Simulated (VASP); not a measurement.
# Si (I4/mmm) in VASP: single point with PBE

Aim: the single point of Si with PBE.

Program: VASP 6.6.1. These are calculated values, not measurements. Logs are shortened: lines on timing, memory, paths and dates and some standing lists are left out, and cuts for length are marked.

## 1. The cell of the first run

The structure is tetragonal, space group I4/mmm (No. 139). Conventional cell: a = 6.482 Å, b = 6.482 Å, c = 4.114 Å, α = 90.00°, β = 90.00°, γ = 90.00°. Si (site symmetry m2m) has 4 Si at 2.32 to 2.44 Å within 3.1 Å.

## 2. Single point, PBE

INCAR

```
SYSTEM = Si
  PREC = Accurate
  ENCUT = 520
  EDIFF = 1E-6
  ISMEAR = 0
  SIGMA = 0.05
  LREAL = .False.
  LASPH = .True.
  NELM = 60
  ALGO = Normal
  ISIF = 2
  LWAVE = .False.
  LCHARG = .False.
  GGA = PE
  NBANDS = 16
```

KPOINTS

```
Automatic mesh
0
Gamma
  12 12 12
  0 0 0
```

POSCAR

```
Si
1.0
   -3.2411398069      3.2411398069      2.0571589632
    3.2411398069     -3.2411398069      2.0571589632
    3.2411398069      3.2411398069     -2.0571589632
Si
4
Direct
    0.1786098831      0.1786098831      0.3572197663
    0.8213901169      0.8213901169      0.6427802337
    0.1786098831      0.8213901169      0.0000000000
    0.8213901169      0.1786098831      0.0000000000
```

Potentials or basis: VASP PAW PBE potentials, release 64 (Si).

Launch:

```bash
$ cat potpaw_PBE.64/Si/POTCAR > POTCAR
$ mpirun -np 1 vasp_std > vasp.out
```

OUTCAR:

```text
SYSTEM = Si
   PREC = Accurate
   ENCUT = 520
   EDIFF = 1E-6
   ISMEAR = 0
   LREAL = .False.
   LASPH = .True.
   NELM = 60
   ISIF = 2
   GGA = PE

 ion  position               nearest neighbor table
   1  0.179  0.179  0.357-   3 2.32   4 2.32   2 2.44   2 2.44
   2  0.821  0.821  0.643-   3 2.32   4 2.32   1 2.44   1 2.44
   3  0.179  0.821  0.000-   1 2.32   2 2.32   4 2.44   4 2.44
   4  0.821  0.179  0.000-   1 2.32   2 2.32   3 2.44   3 2.44

  LATTYP: Found a body centered tetragonal cell.
 ALAT       =     6.4822796138
 C/A-ratio  =     0.6347023226

  Lattice vectors:

 A1 = (  -3.2411398069,   3.2411398069,   2.0571589632)
 A2 = (   3.2411398069,  -3.2411398069,   2.0571589632)
 A3 = (   3.2411398069,   3.2411398069,  -2.0571589632)

Analysis of symmetry for initial positions (statically):
=====================================================================
 Subroutine PRICEL returns:
 Original cell was already a primitive cell.

 Routine SETGRP: Setting up the symmetry group for a
 body centered tetragonal supercell.

 Subroutine GETGRP returns: Found 16 space group operations
 (whereof 16 operations were pure point group operations)
 out of a pool of 16 trial point group operations.

The static configuration has the point symmetry D_4h.

Analysis of symmetry for dynamics (positions and initial velocities):
=====================================================================
 Subroutine PRICEL returns:
 Original cell was already a primitive cell.

 Routine SETGRP: Setting up the symmetry group for a
 body centered tetragonal supercell.

 Subroutine GETGRP returns: Found 16 space group operations
 (whereof 16 operations were pure point group operations)
 out of a pool of 16 trial point group operations.

The dynamic configuration has the point symmetry D_4h.

 Subroutine INISYM returns: Found 16 space group operations
 (whereof 16 operations are pure point group operations),
 and found     1 'primitive' translations

----------------------------------------------------------------------------------------

                                     Primitive cell

  volume of cell :      86.4417

  direct lattice vectors                    reciprocal lattice vectors
    -3.241139807  3.241139807  2.057158963     0.000000000  0.154266718  0.243053653
     3.241139807 -3.241139807  2.057158963     0.154266718  0.000000000  0.243053653
     3.241139807  3.241139807 -2.057158963     0.154266718  0.154266718  0.000000000

  length of vectors
     5.024129526  5.024129526  5.024129526     0.287877228  0.287877228  0.218166085

  position of ions in fractional coordinates (direct lattice)
     0.178609883  0.178609883  0.357219766
     0.821390117  0.821390117  0.642780234
     0.178609883  0.821390117  0.000000000
     0.821390117  0.178609883  0.000000000

  ion indices of the primitive-cell ions
   primitive index   ion index
                 1           1
                 2           2
                 3           3
                 4           4

----------------------------------------------------------------------------------------

 KPOINTS: Automatic mesh

Automatic generation of k-mesh.
 Grid dimensions read from file:
 generate k-points for:   12   12   12

 Generating k-lattice:

  Cartesian coordinates                     Fractional coordinates (reciprocal lattice)
     0.000000000  0.012855560  0.020254471     0.083333333  0.000000000 -0.000000000
     0.012855560  0.000000000  0.020254471     0.000000000  0.083333333 -0.000000000
     0.012855560  0.012855560  0.000000000     0.000000000  0.000000000  0.083333333

  Length of vectors
     0.023989769  0.023989769  0.018180507

  Shift w.r.t. Gamma in fractional coordinates (k-lattice)
     0.000000000  0.000000000  0.000000000

 Subroutine IBZKPT returns following result:
 ===========================================

 Found    163 irreducible k-points:

 Following reciprocal coordinates:
            Coordinates               Weight
  0.000000  0.000000  0.000000      1.000000
  0.083333  0.000000 -0.000000      8.000000
  0.166667  0.000000 -0.000000      8.000000
  0.250000  0.000000 -0.000000      8.000000
  0.333333 -0.000000  0.000000      8.000000
  0.416667  0.000000 -0.000000      8.000000
[... 16 lines left out ...]
  0.500000  0.166667  0.000000     16.000000
 -0.416667  0.166667  0.000000     16.000000
 [... further k-points ...]
   k-points           NKPTS =    163   k-points in BZ     NKDIM =    163   number of bands    NBANDS=     16
   number of dos      NEDOS =    301   number of ions     NIONS =      4
   total plane-waves  NPLWV =  64000
   dimension x,y,z NGX =    40 NGY =   40 NGZ =   40
   dimension x,y,z NGXF=    80 NGYF=   80 NGZF=   80
   ions per type =               4
   NGX,Y,Z   is equivalent  to a cutoff of  13.24, 13.24, 13.24 a.u.
   NGXF,Y,Z  is equivalent  to a cutoff of  26.47, 26.47, 26.47 a.u.
 SYSTEM =  Si
   PREC   = accura    normal or accurate (medium, high low for compatibility)
   ISTART =      0    job   : 0-new  1-cont  2-samecut
   ICHARG =      2    charge: 1-file 2-atom 10-const
   ISPIN  =      1    spin polarized calculation?
   LNONCOLLINEAR =      F non collinear calculations
   LSORBIT =      F    spin-orbit coupling
   LASPH  =      T    aspherical Exc in radial PAW
   ENCUT  =  520.0 eV  38.22 Ry    6.18 a.u.   9.34  9.34  9.34*2*pi/ulx,y,z
   NELM   =     60;   NELMIN=  2; NELMDL= -5     # of ELM steps
   EDIFF  = 0.1E-05   stopping-criterion for ELM
   LREAL  =      F    real-space projection
   EDIFFG = 0.1E-04   stopping-criterion for IOM
   NSW    =      0    number of steps for IOM
   IBRION =     -1    ionic relax: 0-MD 1-quasi-New 2-CG
   NFREE  =      0    steps in history (QN), initial steepest desc. (CG)
   ISIF   =      2    stress and relaxation
   ISYM   =      2    0-nonsym 1-usesym 2-fastsym
   POTIM  = 0.5000    time-step for ionic-motion
   TEBEG  =    0.0;   TEEND  =   0.0 temperature during run
   PSTRESS=    0.0 pullay stress
   NELECT =      16.0000    total number of electrons
   NUPDOWN=      -1.0000    fix difference up-down
   EMIN   =  10.00;   EMAX   =-10.00  energy-range for DOS
   EFERMI =   0.00;   METHOD = LEGACY
   ISMEAR =     0;   SIGMA  =   0.05  broadening in eV -4-tet -1-fermi 0-gaus
   EFERMI_NEDOS =   21; number of points for ismear=-14 and -15
   IALGO  =     38    algorithm
   IMIX   =      4    mixing-type and parameters
     AMIX     =   0.40;   BMIX     =  1.00
     AMIX_MAG =   1.60;   BMIX_MAG =  1.00
  volume/ion in A,a.u.               =      21.61       145.83
  Fermi-wavevector in a.u.,A,eV,Ry     =   0.932983  1.763082 11.843289  0.870457
  Thomas-Fermi vector in A             =   2.059637
   LORBIT       =      0    0 simple, 1 ext, 2 COOP (PROOUT), +10 PAW based schemes
   GGA     = PE    functional components
   LHFCALC =     F    Hartree Fock is set to
   AEXX    =    0.0000 exact exchange contribution
   IVDW    =     0    specifies the selected vdW correction
   LEPSILON=     F    determine dielectric tensor
   LRPA    =     F    only Hartree local field effects (RPA)
 non-spin polarized calculation
 Gauss-broadening in eV      SIGMA  =   0.05
  energy-cutoff  :      520.00
  volume of cell :       86.44
 maximum number of plane-waves:      2351
 NGX is ok and might be reduce to    40
   NGX = 19   NGY = 19   NGZ = 19

 number of electron      16.0000000 magnetization

 Free energy of the ion-electron system (eV)
  ---------------------------------------------------
  ext. energy  EPLUGINS =         0.00000000
  ---------------------------------------------------
  free energy    TOTEN  =       -21.02235040 eV

  energy without entropy =      -21.02190874  energy(sigma->0) =      -21.02212957

 E-fermi :   5.2150     XC(G=0):  -9.0308

 val. band max:        5.2144827821   @ k =  -0.4167   0.4167   0.3333
 cond. band min:       5.2244773926   @ k =  -0.4167   0.5000   0.4167
 fundamental gap:      0.0099946104
 Fermi energy:         5.2149808656

 k-point     1 :       0.0000    0.0000    0.0000
  band No.  band energies     occupation
      1      -6.6938      2.00000
      2      -1.7897      2.00000
      3      -0.2631      2.00000
      4      -0.2631      2.00000
      5       1.5108      2.00000
      6       3.5033      2.00000
[... 8 lines left out ...]
     15      10.0406      0.00000
     16      12.2449      0.00000

 k-point     2 :       0.0833    0.0000   -0.0000
  band No.  band energies     occupation
      1      -6.6266      2.00000
      2      -1.8629      2.00000
      3      -0.4008      2.00000
      4      -0.1344      2.00000
      5       1.5727      2.00000
      6       3.1447      2.00000
[... 8 lines left out ...]
     15       9.9147      0.00000
     16      12.5279      0.00000

 k-point     3 :       0.1667    0.0000   -0.0000
  band No.  band energies     occupation
      1      -6.4284      2.00000
      2      -2.0031      2.00000
      3      -0.7762      2.00000
      4       0.0964      2.00000
      5       1.6793      2.00000
      6       2.4466      2.00000
[... 8 lines left out ...]
     15      10.3125      0.00000
     16      13.0376      0.00000

 k-point     4 :       0.2500    0.0000   -0.0000
  band No.  band energies     occupation
      1      -6.1107      2.00000
      2      -2.1113      2.00000
      3      -1.3365      2.00000
      4       0.1287      2.00000
      5       1.6298      2.00000
      6       1.9433      2.00000
[... 8 lines left out ...]
     15      11.3700      0.00000
     16      11.4610      0.00000

 k-point     5 :       0.3333   -0.0000    0.0000
  band No.  band energies     occupation
      1      -5.7030      2.00000
      2      -2.1546      2.00000
      3      -2.0056      2.00000
      4      -0.1022      2.00000
      5       1.3110      2.00000
      6       1.8719      2.00000
[... 8 lines left out ...]
     15      11.3206      0.00000
     16      11.4559      0.00000

 k-point     6 :       0.4167    0.0000   -0.0000
  band No.  band energies     occupation
      1      -5.2864      2.00000
      2      -2.6236      2.00000
      3      -2.1479      2.00000
      4      -0.3653      2.00000
      5       1.1100      2.00000
      6       1.8598      2.00000
[... 8 lines left out ...]
     15      11.4779      0.00000
     16      12.1187      0.00000
[... 267 lines left out ...]
 k-point    21 :       0.3333    0.1667    0.0000
  band No.  band energies     occupation
      1      -5.0872      2.00000
      2      -2.7279      2.00000
      3      -2.3339      2.00000
      4      -0.5563      2.00000
      5       1.0084      2.00000
      6       2.4585      2.00000
[... 8 lines left out ...]
     15      12.1729      0.00000
     16      13.4874      0.00000

 k-point    22 :       0.4167    0.1667    0.0000
  band No.  band energies     occupation
      1      -5.0448      2.00000
      2      -2.9620      2.00000
      3      -2.4400      2.00000
      4      -0.2881      2.00000
      5       1.0044      2.00000
      6       2.6127      2.00000
[... 8 lines left out ...]
     15      12.0420      0.00000
     16      12.4700      0.00000

 k-point    23 :       0.5000    0.1667    0.0000
  band No.  band energies     occupation
      1      -5.3488      2.00000
      2      -3.0667      2.00000
      3      -2.1037      2.00000
      4       0.0750      2.00000
      5       1.1428      2.00000
      6       2.5866      2.00000
[... 8 lines left out ...]
     15      11.4709      0.00000
     16      11.8642      0.00000

 k-point    24 :      -0.4167    0.1667    0.0000
  band No.  band energies     occupation
      1      -5.7601      2.00000
      2      -3.1007      2.00000
      3      -1.5316      2.00000
      4       0.4307      2.00000
      5       1.4852      2.00000
      6       2.6042      2.00000
[... 8 lines left out ...]
     15      11.2111      0.00000
     16      11.3958      0.00000

 [... further k-points ...]

------------------------ aborting loop because EDIFF is reached ----------------------------------------

  FORCE on cell =-STRESS in cart. coord.  units (eV):
  Direction    XX          YY          ZZ          XY          YZ          ZX
  --------------------------------------------------------------------------------------
  -------------------------------------------------------------------------------------
  Total        3.0369599      3.0369599     -5.3374172      0.0000000      0.0000000      0.0000000
  in kB       56.2893540     56.2893540    -98.9278029      0.0000000      0.0000000      0.0000000
  external PRESSURE =       4.5503017 kB  Pullay stress =       0.0000000 kB

 VOLUME and BASIS-vectors are now :
 -----------------------------------------------------------------------------
  energy-cutoff  :      520.00
  volume of cell :       86.44
      direct lattice vectors                 reciprocal lattice vectors
    -3.241139807  3.241139807  2.057158963     0.000000000  0.154266718  0.243053653
     3.241139807 -3.241139807  2.057158963     0.154266718  0.000000000  0.243053653
     3.241139807  3.241139807 -2.057158963     0.154266718  0.154266718  0.000000000

 POSITION                                       TOTAL-FORCE (eV/Angst)
 -----------------------------------------------------------------------------------
      1.15780      1.15780     -0.00000         0.771975      0.771975      0.000000
      2.08334      2.08334      2.05716        -0.771975     -0.771975     -0.000000
      2.08334     -2.08334      2.05716        -0.771975      0.771975      0.000000
     -2.08334      2.08334      2.05716         0.771975     -0.771975      0.000000
 -----------------------------------------------------------------------------------
    total drift:                               -0.000000     -0.000000      0.000000

  FREE ENERGIE OF THE ION-ELECTRON SYSTEM (eV)
  ---------------------------------------------------
  free  energy   TOTEN  =       -21.0223504023 eV

  energy  without entropy=      -21.0219087392  energy(sigma->0) =      -21.02212957
```

Wall time 4.5 min (1 thread of AMD EPYC 7R43 (Zen 3), shared host); peak memory 0.28 GiB.

Results:

| Item | Value |
| --- | --- |
| Free energy | -21.0224 eV |
| Pressure | 0.5 GPa |
| Largest force | 1.092 eV/Å |
| Band gap on the k mesh | zero (bands 8 and 9 overlap by 0.18 eV) |

Forces in eV/Å, atoms in the order of the input:
```
Si   0.772  0.772  0.000
Si  -0.772 -0.772  0.000
Si  -0.772  0.772  0.000
Si   0.772 -0.772  0.000
```

Caveat: semilocal functionals underestimate gaps, so a narrow gap can read as zero; forces of over 1 eV/Å act on the atoms, so gaps and moduli don't describe the material at rest.
